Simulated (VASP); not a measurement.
# CdAu (Pmma) in VASP: single point with r2SCAN

Aim: the single point of CdAu with r2SCAN.

All numbers are computed with VASP 6.6.1; they aren't measurements. Logs are shortened: lines on timing, memory, paths and dates and some standing lists are left out, and cuts for length are marked.

## (1) The cell of the first run

It takes space group Pmma (No. 51, orthorhombic). Conventional cell: a = 4.918 Å, b = 3.256 Å, c = 5.021 Å, α = 90.00°, β = 90.00°, γ = 90.00°. Cd (site symmetry mm2) has 8 Au at 2.99 to 3.01 Å and 6 Cd at 3.10 to 3.98 Å within 4.0 Å. Au (site symmetry mm2) has 8 Cd at 2.99 to 3.01 Å and 6 Au at 3.10 to 3.98 Å within 4.0 Å.

## (2) Single point, r2SCAN

File POSCAR:

```
CdAu
1.0
    4.9182986101      0.0000000000      0.0000000000
    0.0000000000      3.2558114841      0.0000000000
    0.0000000000      0.0000000000      5.0214233936
Cd Au
2 2
Direct
    0.2500000000      0.0000000000      0.3120000000
    0.7500000000      0.0000000000      0.6880000000
    0.2500000000      0.5000000000      0.8120000000
    0.7500000000      0.5000000000      0.1880000000
```

File INCAR.step1:

```
SYSTEM = CdAu
PREC     = Accurate       ! precision mode
ENCUT    = 520            ! plane-wave cutoff, eV
ISMEAR   = -1             ! smearing method
SIGMA    = 0.1            ! smearing width, eV
LREAL    = .FALSE.        ! projectors in reciprocal space
LASPH    = .TRUE.         ! aspherical terms in the spheres
NELM     = 60             ! most SCF steps
NBANDS   = 31             ! bands
GGA      = PE             ! functional
ALGO     = Normal         ! electronic algorithm
EDIFF    = 1E-4           ! SCF threshold, eV
LWAVE    = .TRUE.         ! write WAVECAR
LCHARG   = .FALSE.        ! write CHGCAR
```

File INCAR.step2:

```
SYSTEM = CdAu
PREC     = Accurate       ! precision mode
ENCUT    = 520            ! plane-wave cutoff, eV
EDIFF    = 1E-7           ! SCF threshold, eV
ISMEAR   = -1             ! smearing method
SIGMA    = 0.1            ! smearing width, eV
LREAL    = .FALSE.        ! projectors in reciprocal space
LASPH    = .TRUE.         ! aspherical terms in the spheres
NELM     = 60             ! most SCF steps
ALGO     = Normal         ! electronic algorithm
ISIF     = 2              ! what is computed and relaxed
LWAVE    = .FALSE.        ! write WAVECAR
LCHARG   = .TRUE.         ! write CHGCAR
METAGGA  = R2SCAN         ! meta-GGA
LMIXTAU  = .TRUE.       
LELF     = .TRUE.         ! ELF
LVHAR    = .TRUE.       
NBANDS   = 31             ! bands
ISTART   = 1
```

File KPOINTS:

```
regular mesh
0
G
  5 7 5
  0 0 0
```

Potentials or basis: VASP PAW PBE potentials, release 64 (Cd, Au).

Run with:

```console
cat potpaw_PBE.64/Cd/POTCAR potpaw_PBE.64/Au/POTCAR > POTCAR
cp INCAR.step1 INCAR
mpirun -np 1 vasp_std > vasp.out
cp INCAR.step2 INCAR
mpirun -np 1 vasp_std > vasp.out
```

OUTCAR:

```text
SYSTEM = CdAu
   PREC = Accurate
   ENCUT = 520
   EDIFF = 1E-7
   ISMEAR = -1
   LREAL = .FALSE.
   LASPH = .TRUE.
   NELM = 60
   ISIF = 2
   METAGGA = R2SCAN
   ISTART = 1

 ion  position               nearest neighbor table
   1  0.250  0.000  0.312-   3 2.99   3 2.99   3 2.99   3 2.99   4 3.01   4 3.01   4 3.01   4 3.01
                             2 3.10   2 3.10
   2  0.750  0.000  0.688-   4 2.99   4 2.99   4 2.99   4 2.99   3 3.01   3 3.01   3 3.01   3 3.01
                             1 3.10   1 3.10
   3  0.250  0.500  0.812-   1 2.99   1 2.99   1 2.99   1 2.99   2 3.01   2 3.01   2 3.01   2 3.01
                             4 3.10   4 3.10
   4  0.750  0.500  0.188-   2 2.99   2 2.99   2 2.99   2 2.99   1 3.01   1 3.01   1 3.01   1 3.01
                             3 3.10   3 3.10

  LATTYP: Found a simple orthorhombic cell.
 ALAT       =     3.2558114841
 B/A-ratio  =     1.5106214331
 C/A-ratio  =     1.5422954978

  Lattice vectors:

 A1 = (   0.0000000000,  -3.2558114841,   0.0000000000)
 A2 = (   4.9182986101,   0.0000000000,   0.0000000000)
 A3 = (   0.0000000000,   0.0000000000,   5.0214233936)

Analysis of symmetry for initial positions (statically):
=====================================================================
 Subroutine PRICEL returns:
 Original cell was already a primitive cell.

 Routine SETGRP: Setting up the symmetry group for a
 simple orthorhombic supercell.

 Subroutine GETGRP returns: Found  8 space group operations
 (whereof  4 operations were pure point group operations)
 out of a pool of  8 trial point group operations.

The static configuration has the point symmetry C_2h.
 The point group associated with its full space group is D_2h.

Analysis of symmetry for dynamics (positions and initial velocities):
=====================================================================
 Subroutine PRICEL returns:
 Original cell was already a primitive cell.

 Routine SETGRP: Setting up the symmetry group for a
 simple orthorhombic supercell.

 Subroutine GETGRP returns: Found  8 space group operations
 (whereof  4 operations were pure point group operations)
 out of a pool of  8 trial point group operations.

The dynamic configuration has the point symmetry C_2h.
 The point group associated with its full space group is D_2h.

 Subroutine INISYM returns: Found  8 space group operations
 (whereof  4 operations are pure point group operations),
 and found     1 'primitive' translations

----------------------------------------------------------------------------------------

                                     Primitive cell

  volume of cell :      80.4083

  direct lattice vectors                    reciprocal lattice vectors
     4.918298610  0.000000000  0.000000000     0.203322344  0.000000000  0.000000000
     0.000000000  3.255811484  0.000000000     0.000000000  0.307143090  0.000000000
     0.000000000  0.000000000  5.021423394     0.000000000  0.000000000  0.199146720

  length of vectors
     4.918298610  3.255811484  5.021423394     0.203322344  0.307143090  0.199146720

  position of ions in fractional coordinates (direct lattice)
     0.250000000  0.000000000  0.312000000
     0.750000000  0.000000000  0.688000000
     0.250000000  0.500000000  0.812000000
     0.750000000  0.500000000  0.188000000

  ion indices of the primitive-cell ions
   primitive index   ion index
                 1           1
                 2           2
                 3           3
                 4           4

----------------------------------------------------------------------------------------

 KPOINTS: regular mesh

Automatic generation of k-mesh.
 Grid dimensions read from file:
 generate k-points for:    5    7    5

 Generating k-lattice:

  Cartesian coordinates                     Fractional coordinates (reciprocal lattice)
     0.040664469  0.000000000  0.000000000     0.200000000  0.000000000  0.000000000
     0.000000000  0.043877584  0.000000000     0.000000000  0.142857143  0.000000000
     0.000000000  0.000000000  0.039829344     0.000000000  0.000000000  0.200000000

  Length of vectors
     0.040664469  0.043877584  0.039829344

  Shift w.r.t. Gamma in fractional coordinates (k-lattice)
     0.000000000  0.000000000  0.000000000

 Subroutine IBZKPT returns following result:
 ===========================================

 Found     36 irreducible k-points:

 Following reciprocal coordinates:
            Coordinates               Weight
  0.000000  0.000000  0.000000      1.000000
  0.200000  0.000000  0.000000      2.000000
  0.400000  0.000000  0.000000      2.000000
  0.000000  0.142857  0.000000      2.000000
  0.200000  0.142857  0.000000      4.000000
  0.400000  0.142857  0.000000      4.000000
[... 16 lines left out ...]
  0.200000  0.428571  0.200000      8.000000
  0.400000  0.428571  0.200000      8.000000
 [... further k-points ...]
   k-points           NKPTS =     36   k-points in BZ     NKDIM =     36   number of bands    NBANDS=     31
   number of dos      NEDOS =    301   number of ions     NIONS =      4
   total plane-waves  NPLWV =  38400
   dimension x,y,z NGX =    40 NGY =   24 NGZ =   40
   dimension x,y,z NGXF=    80 NGYF=   48 NGZF=   80
   ions per type =               2   2
   NGX,Y,Z   is equivalent  to a cutoff of  13.52, 12.25, 13.24 a.u.
   NGXF,Y,Z  is equivalent  to a cutoff of  27.04, 24.51, 26.49 a.u.
 SYSTEM =  CdAu
   PREC   = accura    normal or accurate (medium, high low for compatibility)
   ISTART =      1    job   : 0-new  1-cont  2-samecut
   ICHARG =      0    charge: 1-file 2-atom 10-const
   ISPIN  =      1    spin polarized calculation?
   LNONCOLLINEAR =      F non collinear calculations
   LSORBIT =      F    spin-orbit coupling
   LASPH  =      T    aspherical Exc in radial PAW
   ENCUT  =  520.0 eV  38.22 Ry    6.18 a.u.   9.14  6.05  9.34*2*pi/ulx,y,z
   NELM   =     60;   NELMIN=  2; NELMDL=  0     # of ELM steps
   EDIFF  = 0.1E-06   stopping-criterion for ELM
   LREAL  =      F    real-space projection
   EDIFFG = 0.1E-05   stopping-criterion for IOM
   NSW    =      0    number of steps for IOM
   IBRION =     -1    ionic relax: 0-MD 1-quasi-New 2-CG
   NFREE  =      0    steps in history (QN), initial steepest desc. (CG)
   ISIF   =      2    stress and relaxation
   ISYM   =      2    0-nonsym 1-usesym 2-fastsym
   POTIM  = 0.5000    time-step for ionic-motion
   TEBEG  =    0.0;   TEEND  =   0.0 temperature during run
   PSTRESS=    0.0 pullay stress
   NELECT =      46.0000    total number of electrons
   NUPDOWN=      -1.0000    fix difference up-down
   EMIN   =  10.00;   EMAX   =-10.00  energy-range for DOS
   EFERMI =   0.00;   METHOD = LEGACY
   ISMEAR =    -1;   SIGMA  =   0.10  broadening in eV -4-tet -1-fermi 0-gaus
   EFERMI_NEDOS =   21; number of points for ismear=-14 and -15
   IALGO  =     38    algorithm
   IMIX   =      4    mixing-type and parameters
     AMIX     =   0.40;   BMIX     =  1.00
     AMIX_MAG =   1.60;   BMIX_MAG =  1.00
  volume/ion in A,a.u.               =      20.10       135.66
  Fermi-wavevector in a.u.,A,eV,Ry     =   1.359024  2.568183 25.129228  1.846946
  Thomas-Fermi vector in A             =   2.485807
   LORBIT       =      0    0 simple, 1 ext, 2 COOP (PROOUT), +10 PAW based schemes
   METAGGA = R2SCAN    functional components
   LHFCALC =     F    Hartree Fock is set to
   AEXX    =    0.0000 exact exchange contribution
   IVDW    =     0    specifies the selected vdW correction
   LEPSILON=     F    determine dielectric tensor
   LRPA    =     F    only Hartree local field effects (RPA)
 non-spin polarized calculation
  energy-cutoff  :      520.00
  volume of cell :       80.41
 maximum number of plane-waves:      2188
 NGX is ok and might be reduce to    40
   NGX = 19   NGY = 13   NGZ = 19

 number of electron      45.9999998 magnetization

 Free energy of the ion-electron system (eV)
  ---------------------------------------------------
  ext. energy  EPLUGINS =         0.00000000
  ---------------------------------------------------
  free energy    TOTEN  =      -142.13308300 eV

  energy without entropy =     -142.09553464  energy(sigma->0) =     -142.11430882

 E-fermi :   5.2140     XC(G=0): -12.3591

 val. band max:        5.1248042633   @ k =   0.4000   0.0000   0.0000
 cond. band min:       5.2311336420   @ k =   0.0000   0.4286   0.2000
 fundamental gap:      0.1063293787
 Fermi energy:         5.2139558162

 k-point     1 :       0.0000    0.0000    0.0000
  band No.  band energies     occupation
      1      -4.4829      2.00000
      2      -4.4607      2.00000
      3      -4.3651      2.00000
      4      -4.2071      2.00000
      5      -3.9629      2.00000
      6      -3.9510      2.00000
[... 23 lines left out ...]
     30      15.3030      0.00000
     31      17.4935      0.00000

 k-point     2 :       0.2000    0.0000    0.0000
  band No.  band energies     occupation
      1      -4.4940      2.00000
      2      -4.4224      2.00000
      3      -4.2326      2.00000
      4      -4.2130      2.00000
      5      -3.9270      2.00000
      6      -3.9201      2.00000
[... 23 lines left out ...]
     30      16.4000      0.00000
     31      17.1672      0.00000

 k-point     3 :       0.4000    0.0000    0.0000
  band No.  band energies     occupation
      1      -4.3867      2.00000
      2      -4.3409      2.00000
      3      -4.2507      2.00000
      4      -4.1367      2.00000
      5      -4.0002      2.00000
      6      -3.9226      2.00000
[... 23 lines left out ...]
     30      16.0978      0.00000
     31      17.3878      0.00000

 k-point     4 :       0.0000    0.1429    0.0000
  band No.  band energies     occupation
      1      -4.4217      2.00000
      2      -4.3545      2.00000
      3      -4.3455      2.00000
      4      -4.0622      2.00000
      5      -4.0105      2.00000
      6      -3.9836      2.00000
[... 23 lines left out ...]
     30      15.1948      0.00000
     31      15.5547      0.00000

 k-point     5 :       0.2000    0.1429    0.0000
  band No.  band energies     occupation
      1      -4.4377      2.00000
      2      -4.3128      2.00000
      3      -4.2129      2.00000
      4      -4.0699      2.00000
      5      -3.9952      2.00000
      6      -3.9844      2.00000
[... 23 lines left out ...]
     30      15.1085      0.00000
     31      16.5260      0.00000
[... 542 lines left out ...]
     30      13.2718      0.00000
     31      14.0417      0.00000

 k-point    22 :       0.0000    0.4286    0.2000
  band No.  band energies     occupation
      1      -4.2927      2.00000
      2      -4.2858      2.00000
      3      -4.2101      2.00000
      4      -4.1909      2.00000
      5      -4.1107      2.00000
      6      -3.9421      2.00000
[... 23 lines left out ...]
     30      12.1780      0.00000
     31      12.9948      0.00000

 k-point    23 :       0.2000    0.4286    0.2000
  band No.  band energies     occupation
      1      -4.3715      2.00000
      2      -4.2698      2.00000
      3      -4.2198      2.00000
      4      -4.1253      2.00000
      5      -4.0659      2.00000
      6      -3.9837      2.00000
[... 23 lines left out ...]
     30      12.5546      0.00000
     31      13.5959      0.00000

 k-point    24 :       0.4000    0.4286    0.2000
  band No.  band energies     occupation
      1      -4.4092      2.00000
      2      -4.3373      2.00000
      3      -4.1871      2.00000
      4      -4.1047      2.00000
      5      -4.0485      2.00000
      6      -4.0048      2.00000
[... 23 lines left out ...]
     30      13.5706      0.00000
     31      14.1031      0.00000

 [... further k-points ...]

------------------------ aborting loop because EDIFF is reached ----------------------------------------

  FORCE on cell =-STRESS in cart. coord.  units (eV):
  Direction    XX          YY          ZZ          XY          YZ          ZX
  --------------------------------------------------------------------------------------
  -------------------------------------------------------------------------------------
  Total       -3.0335922     -2.7746959     -2.5592459      0.0000000      0.0000000     -0.0000000
  in kB      -60.4458930    -55.2872509    -50.9942979      0.0000000      0.0000000     -0.0000000
  external PRESSURE =     -55.5758139 kB  Pullay stress =       0.0000000 kB

 VOLUME and BASIS-vectors are now :
 -----------------------------------------------------------------------------
  energy-cutoff  :      520.00
  volume of cell :       80.41
      direct lattice vectors                 reciprocal lattice vectors
     4.918298610  0.000000000  0.000000000     0.203322344  0.000000000  0.000000000
     0.000000000  3.255811484  0.000000000     0.000000000  0.307143090  0.000000000
     0.000000000  0.000000000  5.021423394     0.000000000  0.000000000  0.199146720

 POSITION                                       TOTAL-FORCE (eV/Angst)
 -----------------------------------------------------------------------------------
      1.22957      0.00000      1.56668         0.000000      0.000000     -0.232867
      3.68872      0.00000      3.45474        -0.000000      0.000000      0.232867
      1.22957      1.62791      4.07740         0.000000     -0.000000      0.077467
      3.68872      1.62791      0.94403         0.000000      0.000000     -0.077467
 -----------------------------------------------------------------------------------
    total drift:                               -0.000000     -0.000000      0.000000

  FREE ENERGIE OF THE ION-ELECTRON SYSTEM (eV)
  ---------------------------------------------------
  free  energy   TOTEN  =      -142.1330830031 eV

  energy  without entropy=     -142.0955346426  energy(sigma->0) =     -142.11430882
```

Run time: 4.3 min. Hardware: 1 thread of Intel Xeon Platinum 8259CL at 2.50GHz (Skylake/Cascade Lake), shared host; peak memory 0.24 GiB.

What came out:

| Item | Value |
| --- | --- |
| Free energy | -142.1331 eV |
| Pressure | -5.6 GPa |
| Largest force | 0.233 eV/Å |
| Band gap on the k mesh | zero (bands 23 and 24 overlap by 4.20 eV) |

Forces in eV/Å, atoms in the order of the input:
```
Cd   0.000  0.000 -0.233
Cd   0.000  0.000  0.233
Au   0.000  0.000  0.077
Au   0.000  0.000 -0.077
```

Caveat: the cell stands under tension; the PAW data sets were made with another functional, which shifts forces and pressure a little; spin-orbit coupling is left out, which moves the levels of the heavy elements.

The gap in the log of VASP goes by the Fermi energy; the results here count the filled bands.